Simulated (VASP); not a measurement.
# Cu2IBr (P1) in VASP: single point with PBE

Aim: the single point of Cu2IBr with PBE.

Everything below comes from runs of VASP 6.6.1. Logs are shortened: lines on timing, memory, paths and dates and some standing lists are left out, and cuts for length are marked.

## Step 1: The crystal as given

The typed cell holds 4 atoms: a = 6.799 Å, b = 6.706 Å, c = 6.715 Å, α = 33.14°, β = 33.59°, γ = 32.93°.

The cell comes from a database or a generator and needn't be the stable form of this composition.

## Step 2: Single point, PBE

INCAR reads:

```
SYSTEM = Cu2IBr
PREC = Accurate ; ENCUT = 520
EDIFF = 1E-6 ; ISMEAR = 0
SIGMA = 0.01 ; LREAL = .False.
LASPH = .True. ; NELM = 60
ALGO = Normal ; ISIF = 2
LWAVE = .False. ; LCHARG = .False.
GGA = PE ; NBANDS = 26
```

KPOINTS reads:

```
regular mesh
0
Gamma
  3 3 3
  0 0 0
```

POSCAR reads:

```
Cu2IBr
1.0
    1.9954000000      1.1864000000      6.3909000000
   -1.8326000000      1.1416000000      6.3487000000
    0.0426000000     -2.1955000000      6.3462000000
Cu I Br
2 1 1
Direct
    0.7448000000      0.7721000000      0.7396000000
    0.2870000000      0.2323000000      0.2232000000
    0.9971000000      0.9971000000      0.0109000000
    0.5062000000      0.4818000000      0.5165000000
```

Potentials or basis: VASP PAW PBE potentials, release 64 (Cu, I, Br).

Launch:

```
> cat potpaw_PBE.64/Cu/POTCAR potpaw_PBE.64/I/POTCAR potpaw_PBE.64/Br/POTCAR > POTCAR
> mpirun -np 1 vasp_std > vasp.out
```

OUTCAR:

```text
SYSTEM = Cu2IBr
   PREC = Accurate
   ENCUT = 520
   EDIFF = 1E-6
   ISMEAR = 0
   LREAL = .False.
   LASPH = .True.
   NELM = 60
   ISIF = 2
   GGA = PE

 ion  position               nearest neighbor table
   1  0.745  0.772  0.740-   4 2.58   3 2.68   3 2.77   3 2.78
   2  0.287  0.232  0.223-   4 2.58   4 2.67   3 2.71   3 2.77   3 2.87
   3  0.997  0.997  0.011-   1 2.68   2 2.71   1 2.77   2 2.77   1 2.78   2 2.87
   4  0.506  0.482  0.517-   2 2.58   1 2.58   2 2.67

  LATTYP: Found a triclinic cell.
 ALAT       =     3.9054671347
 B/A-ratio  =     0.9801321202
 C/A-ratio  =     1.7410128029
 COS(alpha) =     0.0089650774
 COS(beta)  =     0.3085876738
 COS(gamma) =     0.5099763004

  Lattice vectors:

 A1 = (   1.9528000000,   3.3819000000,   0.0447000000)
 A2 = (  -1.8752000000,   3.3371000000,   0.0025000000)
 A3 = (   1.9954000000,   1.1864000000,   6.3909000000)

Analysis of symmetry for initial positions (statically):
=====================================================================
 Subroutine PRICEL returns:
 Original cell was already a primitive cell.

 Routine SETGRP: Setting up the symmetry group for a
 triclinic supercell.

 Subroutine GETGRP returns: Found  1 space group operations
 (whereof  1 operations were pure point group operations)
 out of a pool of  2 trial point group operations.

The static configuration has the point symmetry C_1 .

Analysis of symmetry for dynamics (positions and initial velocities):
=====================================================================
 Subroutine PRICEL returns:
 Original cell was already a primitive cell.

 Routine SETGRP: Setting up the symmetry group for a
 triclinic supercell.

 Subroutine GETGRP returns: Found  1 space group operations
 (whereof  1 operations were pure point group operations)
 out of a pool of  2 trial point group operations.

The dynamic configuration has the point symmetry C_1 .

 Subroutine INISYM returns: Found  1 space group operations
 (whereof  1 operations are pure point group operations),
 and found     1 'primitive' translations

----------------------------------------------------------------------------------------

                                     Primitive cell

  volume of cell :      81.7909

  direct lattice vectors                    reciprocal lattice vectors
     1.995400000  1.186400000  6.390900000     0.258994468  0.145499066  0.048597591
    -1.832600000  1.141600000  6.348700000    -0.263603291  0.151495507  0.054180121
     0.042600000 -2.195500000  6.346200000     0.002888417 -0.298079088  0.054433254

  length of vectors
     6.799468283  6.705793392  6.715377089     0.301014682  0.308825306  0.303022218

  position of ions in fractional coordinates (direct lattice)
     0.744800000  0.772100000  0.739600000
     0.287000000  0.232300000  0.223200000
     0.997100000  0.997100000  0.010900000
     0.506200000  0.481800000  0.516500000

  ion indices of the primitive-cell ions
   primitive index   ion index
                 1           1
                 2           2
                 3           3
                 4           4

----------------------------------------------------------------------------------------

 KPOINTS: regular mesh

Automatic generation of k-mesh.
 Grid dimensions read from file:
 generate k-points for:    3    3    3

 Generating k-lattice:

  Cartesian coordinates                     Fractional coordinates (reciprocal lattice)
     0.086331489  0.048499689  0.016199197     0.333333333  0.000000000  0.000000000
    -0.087867764  0.050498502  0.018060040     0.000000000  0.333333333  0.000000000
     0.000962806 -0.099359696  0.018144418     0.000000000  0.000000000  0.333333333

  Length of vectors
     0.100338227  0.102941769  0.101007406

  Shift w.r.t. Gamma in fractional coordinates (k-lattice)
     0.000000000  0.000000000  0.000000000

 Subroutine IBZKPT returns following result:
 ===========================================

 Found     14 irreducible k-points:

 Following reciprocal coordinates:
            Coordinates               Weight
  0.000000  0.000000  0.000000      1.000000
  0.333333  0.000000 -0.000000      2.000000
  0.000000  0.333333  0.000000      2.000000
  0.333333  0.333333  0.000000      2.000000
 -0.333333  0.333333  0.000000      2.000000
 -0.000000  0.000000  0.333333      2.000000
  0.333333  0.000000  0.333333      2.000000
 -0.333333  0.000000  0.333333      2.000000
 -0.000000  0.333333  0.333333      2.000000
  0.333333  0.333333  0.333333      2.000000
 -0.333333  0.333333  0.333333      2.000000
 -0.000000 -0.333333  0.333333      2.000000
  0.333333 -0.333333  0.333333      2.000000
 -0.333333 -0.333333  0.333333      2.000000
   k-points           NKPTS =     14   k-points in BZ     NKDIM =     14   number of bands    NBANDS=     26
   number of dos      NEDOS =    301   number of ions     NIONS =      4
   total plane-waves  NPLWV = 135000
   dimension x,y,z NGX =    54 NGY =   50 NGZ =   50
   dimension x,y,z NGXF=   108 NGYF=  100 NGZF=  100
   ions per type =               2   1   1
   NGX,Y,Z   is equivalent  to a cutoff of  13.20, 12.40, 12.38 a.u.
   NGXF,Y,Z  is equivalent  to a cutoff of  26.41, 24.79, 24.76 a.u.
 SYSTEM =  Cu2IBr
   PREC   = accura    normal or accurate (medium, high low for compatibility)
   ISTART =      0    job   : 0-new  1-cont  2-samecut
   ICHARG =      2    charge: 1-file 2-atom 10-const
   ISPIN  =      1    spin polarized calculation?
   LNONCOLLINEAR =      F non collinear calculations
   LSORBIT =      F    spin-orbit coupling
   LASPH  =      T    aspherical Exc in radial PAW
   ENCUT  =  520.0 eV  38.22 Ry    6.18 a.u.  12.64 12.47 12.49*2*pi/ulx,y,z
   NELM   =     60;   NELMIN=  2; NELMDL= -5     # of ELM steps
   EDIFF  = 0.1E-05   stopping-criterion for ELM
   LREAL  =      F    real-space projection
   EDIFFG = 0.1E-04   stopping-criterion for IOM
   NSW    =      0    number of steps for IOM
   IBRION =     -1    ionic relax: 0-MD 1-quasi-New 2-CG
   NFREE  =      0    steps in history (QN), initial steepest desc. (CG)
   ISIF   =      2    stress and relaxation
   ISYM   =      2    0-nonsym 1-usesym 2-fastsym
   POTIM  = 0.5000    time-step for ionic-motion
   TEBEG  =    0.0;   TEEND  =   0.0 temperature during run
   PSTRESS=    0.0 pullay stress
   NELECT =      36.0000    total number of electrons
   NUPDOWN=      -1.0000    fix difference up-down
   EMIN   =  10.00;   EMAX   =-10.00  energy-range for DOS
   EFERMI =   0.00;   METHOD = LEGACY
   ISMEAR =     0;   SIGMA  =   0.01  broadening in eV -4-tet -1-fermi 0-gaus
   EFERMI_NEDOS =   21; number of points for ismear=-14 and -15
   IALGO  =     38    algorithm
   IMIX   =      4    mixing-type and parameters
     AMIX     =   0.40;   BMIX     =  1.00
     AMIX_MAG =   1.60;   BMIX_MAG =  1.00
  volume/ion in A,a.u.               =      20.45       137.99
  Fermi-wavevector in a.u.,A,eV,Ry     =   1.245300  2.353276 21.099535  1.550772
  Thomas-Fermi vector in A             =   2.379528
   LORBIT       =      0    0 simple, 1 ext, 2 COOP (PROOUT), +10 PAW based schemes
   GGA     = PE    functional components
   LHFCALC =     F    Hartree Fock is set to
   AEXX    =    0.0000 exact exchange contribution
   IVDW    =     0    specifies the selected vdW correction
   LEPSILON=     F    determine dielectric tensor
   LRPA    =     F    only Hartree local field effects (RPA)
 non-spin polarized calculation
 Gauss-broadening in eV      SIGMA  =   0.01
  energy-cutoff  :      520.00
  volume of cell :       81.79
 maximum number of plane-waves:      2222
 NGX is ok and might be reduce to    50
   NGX = 25   NGY = 25   NGZ = 25

 number of electron      35.9999990 magnetization

 Free energy of the ion-electron system (eV)
  ---------------------------------------------------
  ext. energy  EPLUGINS =         0.00000000
  ---------------------------------------------------
  free energy    TOTEN  =       -10.24302802 eV

  energy without entropy =      -10.24302802  energy(sigma->0) =      -10.24302802

 E-fermi :   6.3145     XC(G=0): -10.3312

 val. band max:        6.2336553597   @ k =   0.0000   0.0000   0.0000
 cond. band min:       6.6615094202   @ k =   0.0000   0.0000   0.0000
 fundamental gap:      0.4278540605
 Fermi energy:         6.3144674767

 k-point     1 :       0.0000    0.0000    0.0000
  band No.  band energies     occupation
      1     -10.2565      2.00000
      2      -8.0359      2.00000
      3      -0.8728      2.00000
      4       1.9897      2.00000
      5       2.1249      2.00000
      6       3.5481      2.00000
[... 18 lines left out ...]
     25      14.1364      0.00000
     26      14.3022      0.00000

 k-point     2 :       0.3333    0.0000   -0.0000
  band No.  band energies     occupation
      1      -9.9084      2.00000
      2      -7.5275      2.00000
      3       0.1327      2.00000
      4       0.6555      2.00000
      5       0.8062      2.00000
      6       1.8511      2.00000
[... 18 lines left out ...]
     25      13.7911      0.00000
     26      14.1058      0.00000

 k-point     3 :       0.0000    0.3333    0.0000
  band No.  band energies     occupation
      1      -9.8748      2.00000
      2      -7.4899      2.00000
      3       0.2633      2.00000
      4       0.4588      2.00000
      5       0.8286      2.00000
      6       1.9341      2.00000
[... 18 lines left out ...]
     25      13.7139      0.00000
     26      14.1575      0.00000

 k-point     4 :       0.3333    0.3333    0.0000
  band No.  band energies     occupation
      1      -9.8969      2.00000
      2      -7.5342      2.00000
      3      -0.0563      2.00000
      4       0.1652      2.00000
      5       1.4155      2.00000
      6       2.0967      2.00000
[... 18 lines left out ...]
     25      14.5758      0.00000
     26      14.9669      0.00000

 k-point     5 :      -0.3333    0.3333    0.0000
  band No.  band energies     occupation
      1      -9.7067      2.00000
      2      -7.1606      2.00000
      3       0.0172      2.00000
      4       0.2977      2.00000
      5       0.7629      2.00000
      6       1.1715      2.00000
[... 18 lines left out ...]
     25      13.9142      0.00000
     26      14.1623      0.00000

 k-point     6 :      -0.0000    0.0000    0.3333
  band No.  band energies     occupation
      1      -9.8999      2.00000
      2      -7.5321      2.00000
      3       0.1854      2.00000
      4       0.4986      2.00000
      5       0.7758      2.00000
      6       1.9962      2.00000
[... 18 lines left out ...]
     25      13.8781      0.00000
     26      14.1896      0.00000

 k-point     7 :       0.3333    0.0000    0.3333
  band No.  band energies     occupation
      1      -9.8713      2.00000
      2      -7.4936      2.00000
      3      -0.0290      2.00000
      4       0.2274      2.00000
      5       1.4840      2.00000
      6       1.9967      2.00000
[... 18 lines left out ...]
     25      14.7008      0.00000
     26      14.8978      0.00000

 k-point     8 :      -0.3333    0.0000    0.3333
  band No.  band energies     occupation
      1      -9.7067      2.00000
      2      -7.1610      2.00000
      3       0.0395      2.00000
      4       0.3045      2.00000
      5       0.7360      2.00000
      6       1.1848      2.00000
[... 18 lines left out ...]
     25      13.9841      0.00000
     26      14.2929      0.00000

 k-point     9 :      -0.0000    0.3333    0.3333
  band No.  band energies     occupation
      1      -9.9008      2.00000
      2      -7.5419      2.00000
      3       0.0231      2.00000
      4       0.2309      2.00000
      5       1.4457      2.00000
      6       1.8948      2.00000
[... 18 lines left out ...]
     25      14.6123      0.00000
     26      15.1121      0.00000

 k-point    10 :       0.3333    0.3333    0.3333
  band No.  band energies     occupation
      1     -10.2116      2.00000
      2      -8.1519      2.00000
      3      -0.0556      2.00000
      4       1.8762      2.00000
      5       2.1278      2.00000
      6       2.3503      2.00000
[... 18 lines left out ...]
     25      13.3102      0.00000
     26      13.6936      0.00000

 k-point    11 :      -0.3333    0.3333    0.3333
  band No.  band energies     occupation
      1      -9.8923      2.00000
      2      -7.5622      2.00000
      3      -0.2796      2.00000
      4       0.4949      2.00000
      5       1.7181      2.00000
      6       1.8794      2.00000
[... 18 lines left out ...]
     25      14.5324      0.00000
     26      15.4781      0.00000

 k-point    12 :      -0.0000   -0.3333    0.3333
  band No.  band energies     occupation
      1      -9.7064      2.00000
      2      -7.1602      2.00000
      3       0.0782      2.00000
      4       0.1565      2.00000
      5       0.8068      2.00000
      6       1.1503      2.00000
[... 18 lines left out ...]
     25      13.8183      0.00000
     26      14.0996      0.00000

 k-point    13 :       0.3333   -0.3333    0.3333
  band No.  band energies     occupation
      1      -9.8595      2.00000
      2      -7.5234      2.00000
      3      -0.1835      2.00000
      4       0.3820      2.00000
      5       1.7145      2.00000
      6       1.9542      2.00000
[... 18 lines left out ...]
     25      14.6136      0.00000
     26      15.2504      0.00000

 k-point    14 :      -0.3333   -0.3333    0.3333
  band No.  band energies     occupation
      1      -9.8841      2.00000
      2      -7.5667      2.00000
      3      -0.2545      2.00000
      4       0.4084      2.00000
      5       1.7234      2.00000
      6       1.9893      2.00000
[... 18 lines left out ...]
     25      14.6325      0.00000
     26      15.1398      0.00000

------------------------ aborting loop because EDIFF is reached ----------------------------------------

  FORCE on cell =-STRESS in cart. coord.  units (eV):
  Direction    XX          YY          ZZ          XY          YZ          ZX
  --------------------------------------------------------------------------------------
  -------------------------------------------------------------------------------------
  Total        3.0332495      2.9097407      1.7904866     -0.1299635     -0.1889104     -0.0325442
  in kB       59.4174051     56.9980292     35.0732994     -2.5458158     -3.7005083     -0.6374982
  external PRESSURE =      50.4962446 kB  Pullay stress =       0.0000000 kB

 VOLUME and BASIS-vectors are now :
 -----------------------------------------------------------------------------
  energy-cutoff  :      520.00
  volume of cell :       81.79
      direct lattice vectors                 reciprocal lattice vectors
     1.995400000  1.186400000  6.390900000     0.258994468  0.145499066  0.048597591
    -1.832600000  1.141600000  6.348700000    -0.263603291  0.151495507  0.054180121
     0.042600000 -2.195500000  6.346200000     0.002888417 -0.298079088  0.054433254

 POSITION                                       TOTAL-FORCE (eV/Angst)
 -----------------------------------------------------------------------------------
      0.10273      0.14127     14.35542         0.049797     -0.043627      0.015637
      0.15648      0.11565      4.72546        -0.058767     -0.046643      0.036799
      0.16279      2.29732     12.77183         0.002206      0.112758     -0.057512
      0.14913      0.01660      9.57169         0.006764     -0.022487      0.005076
 -----------------------------------------------------------------------------------
    total drift:                                0.000063      0.000134      0.000972

  FREE ENERGIE OF THE ION-ELECTRON SYSTEM (eV)
  ---------------------------------------------------
  free  energy   TOTEN  =       -10.2430280153 eV

  energy  without entropy=      -10.2430280153  energy(sigma->0) =      -10.24302802
```

It took 56 s on 1 thread of Intel Xeon 6975P-C (Granite Rapids), shared host; peak memory 0.35 GiB.

Results:

```yaml
Free_energy: -10.2430 eV
Pressure: 5.0 GPa
Largest_force: 0.127 eV/Å
Band_gap_on_the_k_mesh: 0.43 eV, direct
```

Forces on the atoms (eV/Å):
```
Cu   0.050 -0.044  0.016
Cu  -0.059 -0.047  0.037
I    0.002  0.113 -0.058
Br   0.007 -0.022  0.005
```

Caveat: the k mesh is coarse (spacing up to 0.65 Å⁻¹), so the values aren't converged; spin-orbit coupling is left out, which moves the levels of the heavy elements; an odd mesh through Γ misses points on the zone boundary, where band edges often lie.
